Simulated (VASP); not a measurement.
# CrHgF6 (R-3) in VASP: single point with PBEsol+U

Aim: the single point of CrHgF6 with PBEsol+U.

All numbers are computed with VASP 6.6.1; they aren't measurements. Logs are shortened: lines on timing, memory, paths and dates and some standing lists are left out, and cuts for length are marked.

## (1) The cell of the first run

It takes space group R-3 (No. 148, trigonal). Conventional cell: a = 5.128 Å, b = 5.128 Å, c = 14.265 Å, α = 90.00°, β = 90.00°, γ = 120.00°. Cr (site symmetry -3) has 6 F at 1.89 Å within 2.5 Å. Hg (site symmetry -3) has 6 F at 2.23 Å within 3.0 Å. F (site symmetry 1) has 1 Cr at 1.89 Å and 1 Hg at 2.23 Å and 2 F at 2.59 Å within 2.6 Å.

## (2) Single point, PBEsol+U

INCAR reads:

```
PREC = Accurate ; ENCUT = 600
EDIFF = 1E-6 ; ISMEAR = 0
SIGMA = 0.05 ; LREAL = F
LASPH = T ; NELM = 200
ALGO = Normal ; ISIF = 2
LWAVE = F ; LCHARG = F
LMAXMIX = 4 ; LDAU = T
LDAUTYPE = 2 ; LDAUL = 2 -1 -1
LDAUU = 8 0 0 ; LDAUJ = 0 0 0
LDAUPRINT = 1 ; GGA = PS
NBANDS = 48 ; GGA_COMPAT = F
```

KPOINTS reads:

```
Automatic mesh
0
Gamma
  5 5 5
```

POSCAR reads:

```
CrHgF6
1.0
    2.5640000000      1.4803260900      4.7549993100
   -2.5640000000      1.4803260900      4.7549993100
    0.0000000000     -2.9606521800      4.7549993100
Cr Hg F
1 1 6
Direct
    0.0000000000      0.0000000000      0.0000000000
    0.5000000000      0.5000000000      0.5000000000
    0.3815000000      0.7615000000      0.0715000000
    0.7615000000      0.0715000000      0.3815000000
    0.0715000000      0.3815000000      0.7615000000
    0.6185000000      0.2385000000      0.9285000000
    0.2385000000      0.9285000000      0.6185000000
    0.9285000000      0.6185000000      0.2385000000
```

Potentials or basis: VASP PAW PBE potentials, release 64 (Cr_sv, Hg_sv_GW, F).

Command:

```bash
$ cat potpaw_PBE.64/Cr_sv/POTCAR potpaw_PBE.64/Hg_sv_GW/POTCAR potpaw_PBE.64/F/POTCAR > POTCAR
$ mpirun -np 1 vasp_std > vasp.out
```

OUTCAR:

```text
PREC = Accurate
   ENCUT = 600
   EDIFF = 1E-6
   ISMEAR = 0
   LREAL = F
   LASPH = T
   NELM = 200
   ISIF = 2
   GGA = PS

 ion  position               nearest neighbor table
   1  0.000  0.000  0.000-   4 1.89   5 1.89   7 1.89   8 1.89   3 1.89   6 1.89
   2  0.500  0.500  0.500-   5 2.23   8 2.23   6 2.23   3 2.23   7 2.23   4 2.23
   3  0.382  0.761  0.072-   1 1.89   2 2.23
   4  0.761  0.072  0.382-   1 1.89   2 2.23
   5  0.072  0.382  0.761-   1 1.89   2 2.23
   6  0.618  0.239  0.928-   1 1.89   2 2.23
   7  0.239  0.928  0.618-   1 1.89   2 2.23
   8  0.928  0.618  0.239-   1 1.89   2 2.23

  LATTYP: Found a trigonal (rhomboedric) cell.
 ALAT       =     5.6013819519
 COS(alpha) =     0.5809405276

  Lattice vectors:

 A1 = (   2.5640000000,   1.4803260900,   4.7549993100)
 A2 = (  -2.5640000000,   1.4803260900,   4.7549993100)
 A3 = (   0.0000000000,  -2.9606521800,   4.7549993100)

Analysis of symmetry for initial positions (statically):
=====================================================================
 Subroutine PRICEL returns:
 Original cell was already a primitive cell.

 Routine SETGRP: Setting up the symmetry group for a
 trigonal (rhombohedral) supercell.

 Subroutine GETGRP returns: Found  6 space group operations
 (whereof  6 operations were pure point group operations)
 out of a pool of 12 trial point group operations.

The static configuration has the point symmetry S_6 .

Analysis of symmetry for dynamics (positions and initial velocities):
=====================================================================
 Subroutine PRICEL returns:
 Original cell was already a primitive cell.

 Routine SETGRP: Setting up the symmetry group for a
 trigonal (rhombohedral) supercell.

 Subroutine GETGRP returns: Found  6 space group operations
 (whereof  6 operations were pure point group operations)
 out of a pool of 12 trial point group operations.

The dynamic configuration has the point symmetry S_6 .

 Subroutine INISYM returns: Found  6 space group operations
 (whereof  6 operations are pure point group operations),
 and found     1 'primitive' translations

----------------------------------------------------------------------------------------

                                     Primitive cell

  volume of cell :     108.2872

  direct lattice vectors                    reciprocal lattice vectors
     2.564000000  1.480326090  4.754999310     0.195007800  0.112587806  0.070101658
    -2.564000000  1.480326090  4.754999310    -0.195007800  0.112587806  0.070101658
     0.000000000 -2.960652180  4.754999310     0.000000000 -0.225175612  0.070101658

  length of vectors
     5.601381952  5.601381952  5.601381952     0.235835321  0.235835321  0.235835321

  position of ions in fractional coordinates (direct lattice)
     0.000000000  0.000000000  0.000000000
     0.500000000  0.500000000  0.500000000
     0.381500000  0.761500000  0.071500000
     0.761500000  0.071500000  0.381500000
     0.071500000  0.381500000  0.761500000
     0.618500000  0.238500000  0.928500000
     0.238500000  0.928500000  0.618500000
     0.928500000  0.618500000  0.238500000

  ion indices of the primitive-cell ions
   primitive index   ion index
                 1           1
                 2           2
                 3           3
                 4           4
                 5           5
                 6           6
                 7           7
[... 61 lines left out ...]
 SYSTEM =  unknown system
   PREC   = accura    normal or accurate (medium, high low for compatibility)
   ISTART =      0    job   : 0-new  1-cont  2-samecut
   ICHARG =      2    charge: 1-file 2-atom 10-const
   ISPIN  =      1    spin polarized calculation?
   LNONCOLLINEAR =      F non collinear calculations
   LSORBIT =      F    spin-orbit coupling
   LASPH  =      T    aspherical Exc in radial PAW
   ENCUT  =  600.0 eV  44.10 Ry    6.64 a.u.  11.19 11.19 11.19*2*pi/ulx,y,z
   NELM   =    200;   NELMIN=  2; NELMDL= -5     # of ELM steps
   EDIFF  = 0.1E-05   stopping-criterion for ELM
   LREAL  =      F    real-space projection
   EDIFFG = 0.1E-04   stopping-criterion for IOM
   NSW    =      0    number of steps for IOM
   IBRION =     -1    ionic relax: 0-MD 1-quasi-New 2-CG
   NFREE  =      0    steps in history (QN), initial steepest desc. (CG)
   ISIF   =      2    stress and relaxation
   ISYM   =      2    0-nonsym 1-usesym 2-fastsym
   POTIM  = 0.5000    time-step for ionic-motion
   TEBEG  =    0.0;   TEEND  =   0.0 temperature during run
   PSTRESS=    0.0 pullay stress
   NELECT =      76.0000    total number of electrons
   NUPDOWN=      -1.0000    fix difference up-down
   EMIN   =  10.00;   EMAX   =-10.00  energy-range for DOS
   EFERMI =   0.00;   METHOD = LEGACY
   ISMEAR =     0;   SIGMA  =   0.05  broadening in eV -4-tet -1-fermi 0-gaus
   EFERMI_NEDOS =   21; number of points for ismear=-14 and -15
   IALGO  =     38    algorithm
   IMIX   =      4    mixing-type and parameters
     AMIX     =   0.40;   BMIX     =  1.00
     AMIX_MAG =   1.60;   BMIX_MAG =  1.00
  volume/ion in A,a.u.               =      13.54        91.34
  Fermi-wavevector in a.u.,A,eV,Ry     =   1.454857  2.749281 28.798214  2.116609
  Thomas-Fermi vector in A             =   2.571959
   LORBIT       =      0    0 simple, 1 ext, 2 COOP (PROOUT), +10 PAW based schemes
 LDA+U is selected, type is set to LDAUTYPE =  2
   angular momentum for each species LDAUL =     2   -1   -1
   U (eV)           for each species LDAUU =   8.0  0.0  0.0
   J (eV)           for each species LDAUJ =   0.0  0.0  0.0
   GGA     = PS    functional components
   LHFCALC =     F    Hartree Fock is set to
   AEXX    =    0.0000 exact exchange contribution
   IVDW    =     0    specifies the selected vdW correction
   LEPSILON=     F    determine dielectric tensor
   LRPA    =     F    only Hartree local field effects (RPA)
 non-spin polarized calculation
 Gauss-broadening in eV      SIGMA  =   0.05
  energy-cutoff  :      600.00
  volume of cell :      108.29
 maximum number of plane-waves:      3624
 NGX is ok and might be reduce to    48
   NGX = 23   NGY = 23   NGZ = 23

atom =   1  type =  1  l = 2

 onsite density matrix

spin component  1

  0.1741 -0.0631 -0.0000 -0.0002  0.0000
 -0.0631  0.1439  0.0000 -0.0000 -0.0002
 -0.0000  0.0000  0.9318 -0.0000 -0.0000
 -0.0002 -0.0000 -0.0000  0.1439  0.0631
  0.0000 -0.0002 -0.0000  0.0631  0.1741

spin component  2

  0.1741 -0.0631 -0.0000 -0.0002  0.0000
 -0.0631  0.1439  0.0000 -0.0000 -0.0002
 -0.0000  0.0000  0.9318 -0.0000 -0.0000
 -0.0002 -0.0000 -0.0000  0.1439  0.0631
  0.0000 -0.0002 -0.0000  0.0631  0.1741

 occupancies and eigenvectors

  o =  0.0941  v = -0.6196 -0.7849 -0.0000  0.0000 -0.0024  0.0000  0.0000  0.0000  0.0000  0.0000      0.0000  0.0000  0.0000  0.0000  0.0000  0.0000  0.0000  0.0000  0.0000  0.0000
  o =  0.0941  v =  0.0000  0.0000  0.0000  0.0000  0.0000 -0.6196 -0.7849 -0.0000  0.0000 -0.0024      0.0000  0.0000  0.0000  0.0000  0.0000  0.0000  0.0000  0.0000  0.0000  0.0000
  o =  0.0941  v =  0.0024  0.0000 -0.0000  0.7849 -0.6196  0.0000  0.0000  0.0000  0.0000  0.0000      0.0000  0.0000  0.0000  0.0000  0.0000  0.0000  0.0000  0.0000  0.0000  0.0000
  o =  0.0941  v =  0.0000  0.0000  0.0000  0.0000  0.0000  0.0024  0.0000 -0.0000  0.7849 -0.6196      0.0000  0.0000  0.0000  0.0000  0.0000  0.0000  0.0000  0.0000  0.0000  0.0000
  o =  0.2239  v =  0.7849 -0.6196  0.0000 -0.0000  0.0030  0.0000  0.0000  0.0000  0.0000  0.0000      0.0000  0.0000  0.0000  0.0000  0.0000  0.0000  0.0000  0.0000  0.0000  0.0000
  o =  0.2239  v =  0.0000  0.0000  0.0000  0.0000  0.0000  0.7849 -0.6196  0.0000 -0.0000  0.0030      0.0000  0.0000  0.0000  0.0000  0.0000  0.0000  0.0000  0.0000  0.0000  0.0000
  o =  0.2239  v =  0.0000  0.0000  0.0000  0.0000  0.0000 -0.0030 -0.0000  0.0000  0.6196  0.7849      0.0000  0.0000  0.0000  0.0000  0.0000  0.0000  0.0000  0.0000  0.0000  0.0000
  o =  0.2239  v = -0.0030 -0.0000  0.0000  0.6196  0.7849  0.0000  0.0000  0.0000  0.0000  0.0000      0.0000  0.0000  0.0000  0.0000  0.0000  0.0000  0.0000  0.0000  0.0000  0.0000
  o =  0.9318  v =  0.0000  0.0000  0.0000  0.0000  0.0000  0.0000 -0.0000 -1.0000  0.0000  0.0000      0.0000  0.0000  0.0000  0.0000  0.0000  0.0000  0.0000  0.0000  0.0000  0.0000
  o =  0.9318  v =  0.0000 -0.0000 -1.0000  0.0000  0.0000  0.0000  0.0000  0.0000  0.0000  0.0000      0.0000  0.0000  0.0000  0.0000  0.0000  0.0000  0.0000  0.0000  0.0000  0.0000

 number of electron      75.9999993 magnetization

 Free energy of the ion-electron system (eV)
  ---------------------------------------------------
  ext. energy  EPLUGINS =         0.00000000
  ---------------------------------------------------
  free energy    TOTEN  =       -31.69196237 eV

  energy without entropy =      -31.69196237  energy(sigma->0) =      -31.69196237

 E-fermi :  -0.1182     XC(G=0):  -9.9133

 val. band max:       -0.3857722738   @ k =   0.4000   0.4000   0.0000
 cond. band min:       1.8588231593   @ k =   0.4000   0.4000   0.0000
 fundamental gap:      2.2445954331
 Fermi energy:        -0.1181901973

 k-point     1 :       0.0000    0.0000    0.0000
  band No.  band energies     occupation
      1    -111.8810      2.00000
      2     -73.3019      2.00000
      3     -60.2684      2.00000
      4     -60.2684      2.00000
      5     -60.2619      2.00000
      6     -45.2804      2.00000
[... 1162 lines left out ...]
     47      12.3705      0.00000
     48      13.4721      0.00000

------------------------ aborting loop because EDIFF is reached ----------------------------------------

  FORCE on cell =-STRESS in cart. coord.  units (eV):
  Direction    XX          YY          ZZ          XY          YZ          ZX
  --------------------------------------------------------------------------------------
  -------------------------------------------------------------------------------------
  Total       -2.2020337     -2.2020337     -0.7040861     -0.0000001      0.0000000     -0.0000000
  in kB      -32.5804753    -32.5804752    -10.4173976     -0.0000015      0.0000000     -0.0000000
  external PRESSURE =     -25.1927827 kB  Pullay stress =       0.0000000 kB

 VOLUME and BASIS-vectors are now :
 -----------------------------------------------------------------------------
  energy-cutoff  :      600.00
  volume of cell :      108.29
      direct lattice vectors                 reciprocal lattice vectors
     2.564000000  1.480326090  4.754999310     0.195007800  0.112587806  0.070101658
    -2.564000000  1.480326090  4.754999310    -0.195007800  0.112587806  0.070101658
     0.000000000 -2.960652180  4.754999310     0.000000000 -0.225175612  0.070101658

 POSITION                                       TOTAL-FORCE (eV/Angst)
 -----------------------------------------------------------------------------------
      0.00000      0.00000      0.00000         0.000000     -0.000000      0.000000
      0.00000      0.00000      7.13250        -0.000000     -0.000000      0.000000
     -0.97432      1.48033      5.77495        -1.054637      0.231494     -0.572308
      1.76916      0.10362      5.77495         0.727798      0.797596     -0.572308
     -0.79484     -1.58395      5.77495         0.326839     -1.029089     -0.572308
      0.97432     -1.48033      8.49005         1.054637     -0.231494      0.572308
     -1.76916     -0.10362      8.49005        -0.727798     -0.797596      0.572308
      0.79484      1.58395      8.49005        -0.326839      1.029089      0.572308
 -----------------------------------------------------------------------------------
    total drift:                                0.000000     -0.000000      0.000000

  FREE ENERGIE OF THE ION-ELECTRON SYSTEM (eV)
  ---------------------------------------------------
  free  energy   TOTEN  =       -31.6919623746 eV

  energy  without entropy=      -31.6919623746  energy(sigma->0) =      -31.69196237
```

Run time: 5.8 min. Hardware: 1 thread of AMD EPYC 7R13 (Zen 3), shared host; peak memory 0.39 GiB.

Results:

```yaml
Free_energy: -31.6920 eV
Pressure: -2.5 GPa
Largest_force: 1.222 eV/Å
Band_gap_on_the_k_mesh: 2.24 eV
```

Forces in eV/Å, atoms in the order of the input:
```
Cr   0.000  0.000  0.000
Hg   0.000  0.000  0.000
F   -1.055  0.231 -0.572
F    0.728  0.798 -0.572
F    0.327 -1.029 -0.572
F    1.055 -0.231  0.572
F   -0.728 -0.798  0.572
F   -0.327  1.029  0.572
```

Eigenvalues of the final occupation matrices:
| site | spin | trace | eigenvalues |
| --- | --- | --- | --- |
| site 1 d | 1 | 1.57 | 0.09 0.09 0.22 0.22 0.93 |
| site 1 d | 2 | 1.57 | 0.09 0.09 0.22 0.22 0.93 |

Caveat: the PAW data sets were made with another functional, which shifts forces and pressure a little; spin-orbit coupling is left out, which moves the levels of the heavy elements; an odd mesh through Γ misses points on the zone boundary, where band edges can lie. Spin polarisation is off, so any magnetic state and its effect on volume and gap are missing.
